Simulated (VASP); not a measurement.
A run of VASP 6.6.1 is set up as follows.

Contents of INCAR:

```
PREC     = Accurate       # precision mode
ENCUT    = 520            # plane-wave cutoff, eV
EDIFF    = 1E-6           # SCF threshold, eV
ISMEAR   = 1              # smearing method
SIGMA    = 0.1            # smearing width, eV
LREAL    = F              # projectors in reciprocal space
LASPH    = T              # aspherical terms in the spheres
NELM     = 80             # most SCF steps
ALGO     = Normal         # electronic algorithm
ISIF     = 2              # what is computed and relaxed
LWAVE    = F              # write WAVECAR
LCHARG   = F              # write CHGCAR
NBANDS   = 16             # bands
```

Contents of KPOINTS:

```
regular mesh
0
Gamma
  9 9 7
```

File POSCAR:

```
YSi2
1.0
    3.8500000000      0.0000000000      0.0000000000
   -1.9250000000      3.3341978000      0.0000000000
    0.0000000000      0.0000000000      4.1400000000
Y Si
1 2
Direct
    0.0000000000      0.0000000000      0.0000000000
    0.3333333333      0.6666666667      0.5000000000
    0.6666666667      0.3333333333      0.5000000000
```

Potentials or basis: VASP PAW LDA potentials, release 64 (Y_sv, Si).

The run is started by

```console
$ cat potpaw_LDA.64/Y_sv/POTCAR potpaw_LDA.64/Si/POTCAR > POTCAR
$ mpirun -np 1 vasp_std > vasp.out
```

Estimate the pressure.

4.6 GPa.

What does it give for the band gap on the k mesh?

None (metal or under the smearing width).

Stress tensor (GPa, compression positive):
```
 9.55  0.00  0.00
 0.00  9.55  0.00
 0.00  0.00 -5.41
```

Run time: the LDA single point behind this (3 atoms in its input) took 28 s of wall time on one MPI rank of AMD EPYC 7R13 (Zen 3). The host was shared with other jobs.
